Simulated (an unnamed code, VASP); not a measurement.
# Cu2O (Cuprite): VASP beside the unnamed code, part 2 of 2

Wanted: the spread between two codes on one cell, functional and k mesh. The cell is taken from a series of VASP runs on this material, whose earlier steps may have relaxed, scaled or displaced it; both programs get it as it stands.

VASP 6.6.1 and the unnamed code.

So far. Step 3 (unnamed code: single point, PBE): The run ends at a pressure of -0.69 GPa.

## (7) VASP: band structure, PBE

Level of this step: PBE, no spin polarisation; plane waves and PAW (Cu, O) (VASP).

The same cell, functional, mesh and smearing now go to VASP, with its own data sets and cutoff.

Input file INCAR:

```
SYSTEM = Cu2O
PREC = Accurate
ENCUT = 520
EDIFF = 1E-06
NELM = 100
ISMEAR = 0
SIGMA = 0.05
LREAL = .FALSE.
ALGO = Normal
GGA = PE
NBANDS = 44
LASPH = .TRUE.
LORBIT = 11
LWAVE = .FALSE.
LCHARG = .FALSE.
KPAR = 4
```

Input file POSCAR:

```
Cu2O
1.0
    4.3078385414      0.0000000000      0.0000000000
    0.0000000000      4.3078385414      0.0000000000
    0.0000000000      0.0000000000      4.3078385414
Cu O
4 2
Direct
    0.2500000000      0.2500000000      0.2500000000
    0.2500000000      0.7500000000      0.7500000000
    0.7500000000      0.7500000000      0.2500000000
    0.7500000000      0.2500000000      0.7500000000
    0.0000000000      0.0000000000      0.0000000000
    0.5000000000      0.5000000000      0.5000000000
```

Input file KPOINTS:

```
Automatic mesh
0
Gamma
5 5 5
0 0 0
```

Input file KPOINTS_OPT:

```
Line mode
16
Line-mode
Reciprocal
  0.00000000   0.00000000   0.00000000 GAMMA
  0.00000000   0.50000000   0.00000000 X

  0.00000000   0.50000000   0.00000000 X
  0.50000000   0.50000000   0.00000000 M

  0.50000000   0.50000000   0.00000000 M
  0.00000000   0.00000000   0.00000000 GAMMA

  0.00000000   0.00000000   0.00000000 GAMMA
  0.50000000   0.50000000   0.50000000 R

  0.50000000   0.50000000   0.50000000 R
  0.00000000   0.50000000   0.00000000 X

  0.50000000   0.50000000   0.00000000 M
  0.50000000   0.50000000   0.50000000 R
```

The projector-augmented-wave data sets are Cu and O (PBE family, release 64).

The run is started by

```sh
mpirun -np 4 vasp_std
```

Numbers of over 12 decimals in the logs are rounded to 6 here.

Output:

```text
[banner, memory and clock lines left out]
running    4 mpi-ranks, on    1 nodes
[...]
LDA part: xc-table for (Slater+PW92), standard interpolation
 POSCAR, INCAR and KPOINTS ok, starting setup
[...]
entering main loop
       N       E                     dE             d eps       ncg     rms          rms(c)
DAV:   1     0.550343456256E+03    0.55034E+03   -0.23590E+04   888   0.195E+03
DAV:   2     0.655912081914E+02   -0.48475E+03   -0.44690E+03   880   0.406E+02
DAV:   3    -0.277368942782E+02   -0.93328E+02   -0.87032E+02   924   0.187E+02
DAV:   4    -0.332546270233E+02   -0.55177E+01   -0.54322E+01  1176   0.550E+01
[...]
DAV:  12    -0.272866892847E+02    0.60617E-04   -0.35247E-04  1144   0.180E-01    0.126E-02
DAV:  13    -0.272866902871E+02   -0.10024E-05   -0.36661E-05  1136   0.701E-02    0.397E-03
DAV:  14    -0.272866904658E+02   -0.17865E-06   -0.48186E-06   956   0.293E-02
   1 F= -.27286690E+02 E0= -.27286690E+02  d E =-.571075E-12
 Start KPOINTS_OPT (optional k-point list driver)
k-point batch [1-10\96]
       N       E                     dE             ncg
DAV:   1     0.587547461147E+04    0.27552E+04      888
DAV:   2     0.117444546543E+04   -0.47010E+04      880
DAV:   3     0.285757808197E+03   -0.88869E+03      980
DAV:   4     0.227867791589E+03   -0.57890E+02     1160
[...]
DAV:   8     0.227009081665E+03   -0.26769E-04     1024
DAV:   9     0.227009080282E+03   -0.13834E-05      764
DAV:  10     0.227009080098E+03   -0.18391E-06      624
[...]
k-point batch [91-96\96]
       N       E                     dE             ncg
DAV:   1     0.111866408495E+05   -0.85604E+04      536
DAV:   2     0.838906538399E+04   -0.27976E+04      528
DAV:   3     0.787496165209E+04   -0.51410E+03      560
DAV:   4     0.784756209379E+04   -0.27400E+02      712
DAV:   5     0.784721189980E+04   -0.35019E+00      656
DAV:   6     0.784720395928E+04   -0.79405E-02      652
DAV:   7     0.784720363050E+04   -0.32878E-03      656
DAV:   8     0.784720361540E+04   -0.15102E-04      568
DAV:   9     0.784720361456E+04   -0.83784E-06      472
```

OUTCAR, selected parts (step 7):

```text
  Total        0.0690933      0.0690933      0.0690933     -0.0000000     -0.0000000      0.0000000
  in kB        1.3847411      1.3847411      1.3847411     -0.0000000     -0.0000000      0.0000000
  external PRESSURE =       1.3847411 kB  Pullay stress =       0.0000000 kB

 POSITION                                       TOTAL-FORCE (eV/Angst)
 -----------------------------------------------------------------------------------
      1.07696      1.07696      1.07696         0.000000      0.000000     -0.000000
      1.07696      3.23088      3.23088         0.000000      0.000000      0.000000
      3.23088      3.23088      1.07696         0.000000      0.000000      0.000000
      3.23088      1.07696      3.23088        -0.000000      0.000000     -0.000000
      0.00000      0.00000      0.00000        -0.000000     -0.000000     -0.000000
      2.15392      2.15392      2.15392        -0.000000     -0.000000     -0.000000
 -----------------------------------------------------------------------------------
    total drift:                               -0.000000      0.000000      0.000000

  FREE ENERGIE OF THE ION-ELECTRON SYSTEM (eV)
  ---------------------------------------------------
  free  energy   TOTEN  =       -27.2866904658 eV

  energy  without entropy=      -27.2866904658  energy(sigma->0) =      -27.28669047

[... 1 part as in an earlier step ...]

[... 2 further parts left out ...]
[key lines of the parts left out:]
E-fermi :   4.6334
```

The run ends at a pressure of 0.14 GPa.

## (8) Comparison

Both answers:

```csv
quantity,unnamed code,VASP,difference
pressure (GPa),-0.69,0.14,-0.83
pressure without the unnamed code's Pulay correction (GPa),-1.08,0.14,-1.22
gap over the path points (eV),0.462,0.466,-0.005
```

Levels at points of the path, from each program's valence-band top (eV; 4 filled, then empty):

```csv
k (reciprocal lattice),unnamed code,VASP
0.000 0.000 0.000,-1.48 0.00 0.00 0.00 0.46 1.33 1.33,-1.50 0.00 0.00 0.00 0.47 1.36 1.36
0.000 0.100 0.000,-1.49 -0.38 -0.02 -0.02 0.55 1.48 1.73,-1.51 -0.38 -0.02 -0.02 0.55 1.52 1.76
0.000 0.200 0.000,-1.50 -1.00 -0.09 -0.09 0.80 1.91 2.35,-1.52 -0.99 -0.09 -0.09 0.81 1.95 2.38
0.000 0.300 0.000,-1.40 -1.40 -0.20 -0.20 1.19 2.54 2.68,-1.40 -1.40 -0.20 -0.20 1.21 2.57 2.70
0.000 0.433 0.000,-1.18 -1.18 -0.35 -0.35 1.84 2.46 3.61,-1.18 -1.18 -0.34 -0.34 1.86 2.48 3.64
0.000 0.500 0.000,-1.14 -1.14 -0.37 -0.37 2.17 2.17 4.23,-1.14 -1.14 -0.37 -0.37 2.19 2.19 4.25
0.100 0.500 0.000,-1.15 -1.15 -0.40 -0.40 2.20 2.20 4.14,-1.15 -1.15 -0.40 -0.40 2.21 2.21 4.17
0.200 0.500 0.000,-1.18 -1.18 -0.47 -0.47 2.21 2.21 3.95,-1.18 -1.18 -0.47 -0.47 2.23 2.23 3.98
0.333 0.500 0.000,-1.19 -1.19 -0.57 -0.57 2.06 2.06 3.79,-1.19 -1.19 -0.57 -0.57 2.08 2.08 3.82
0.433 0.500 0.000,-1.16 -1.16 -0.61 -0.61 1.92 1.92 3.77,-1.16 -1.16 -0.61 -0.61 1.94 1.94 3.79
```

Among the levels compared at these points, filled levels agree within 19 meV and empty ones within 39 meV. The unnamed code's pressure holds a Pulay correction of 0.39 GPa; VASP's holds none.

## (9) What the set-up changes

Further runs change the set-up of one program: the unnamed code's method, potentials or start, or VASP's data sets, cutoff or form of LDA. The table gives the unnamed code less VASP for each quantity, since a change that brings one quantity closer may part another.

```csv
run,pressure (GPa),gap over the path points (eV)
as above,-0.83,-0.0045
The unnamed code's all-electron LAPW method,-0.85,-2.0e-4
```

The further unnamed-code run took 24 s on 4 threads of Arm Neoverse V1, shared host.

## (10) Summary of results

```json
{
  "difference in gap on the k mesh (single point, PBE)": "-0.0044 eV",
  "difference in pressure (single point, PBE)": "-0.66 GPa",
  "difference in gap over the path points (band structure, PBE)": "-0.0045 eV",
  "difference in pressure (band structure, PBE)": "-0.83 GPa"
}
```

The difference in pressure is -0.83 GPa (band structure, PBE), within the 1 GPa picked in this series as the mark of a large difference. Single point, PBE, the unnamed code's all-electron LAPW method: the difference in gap on the k mesh goes from -0.0044 to -1.8e-4 eV. Band structure, PBE, the unnamed code's all-electron LAPW method: the difference in gap over the path points goes from -0.0045 to -2.0e-4 eV. How closely two codes agree says nothing of how well the functional describes the real material.

[Lines on the potential files, build, host, timing and source positions are cut from VASP's logs without a mark.]

[Logs are printed without paths, hosts, clocks, repeated set-up lines and the standing remarks that a program may print on its own settings, such as how far it seeks lower states.]

[Hosts, paths, dates, database ids (printed as entryN), source tags and the programs' standing remarks are cut or masked in the printed files.]
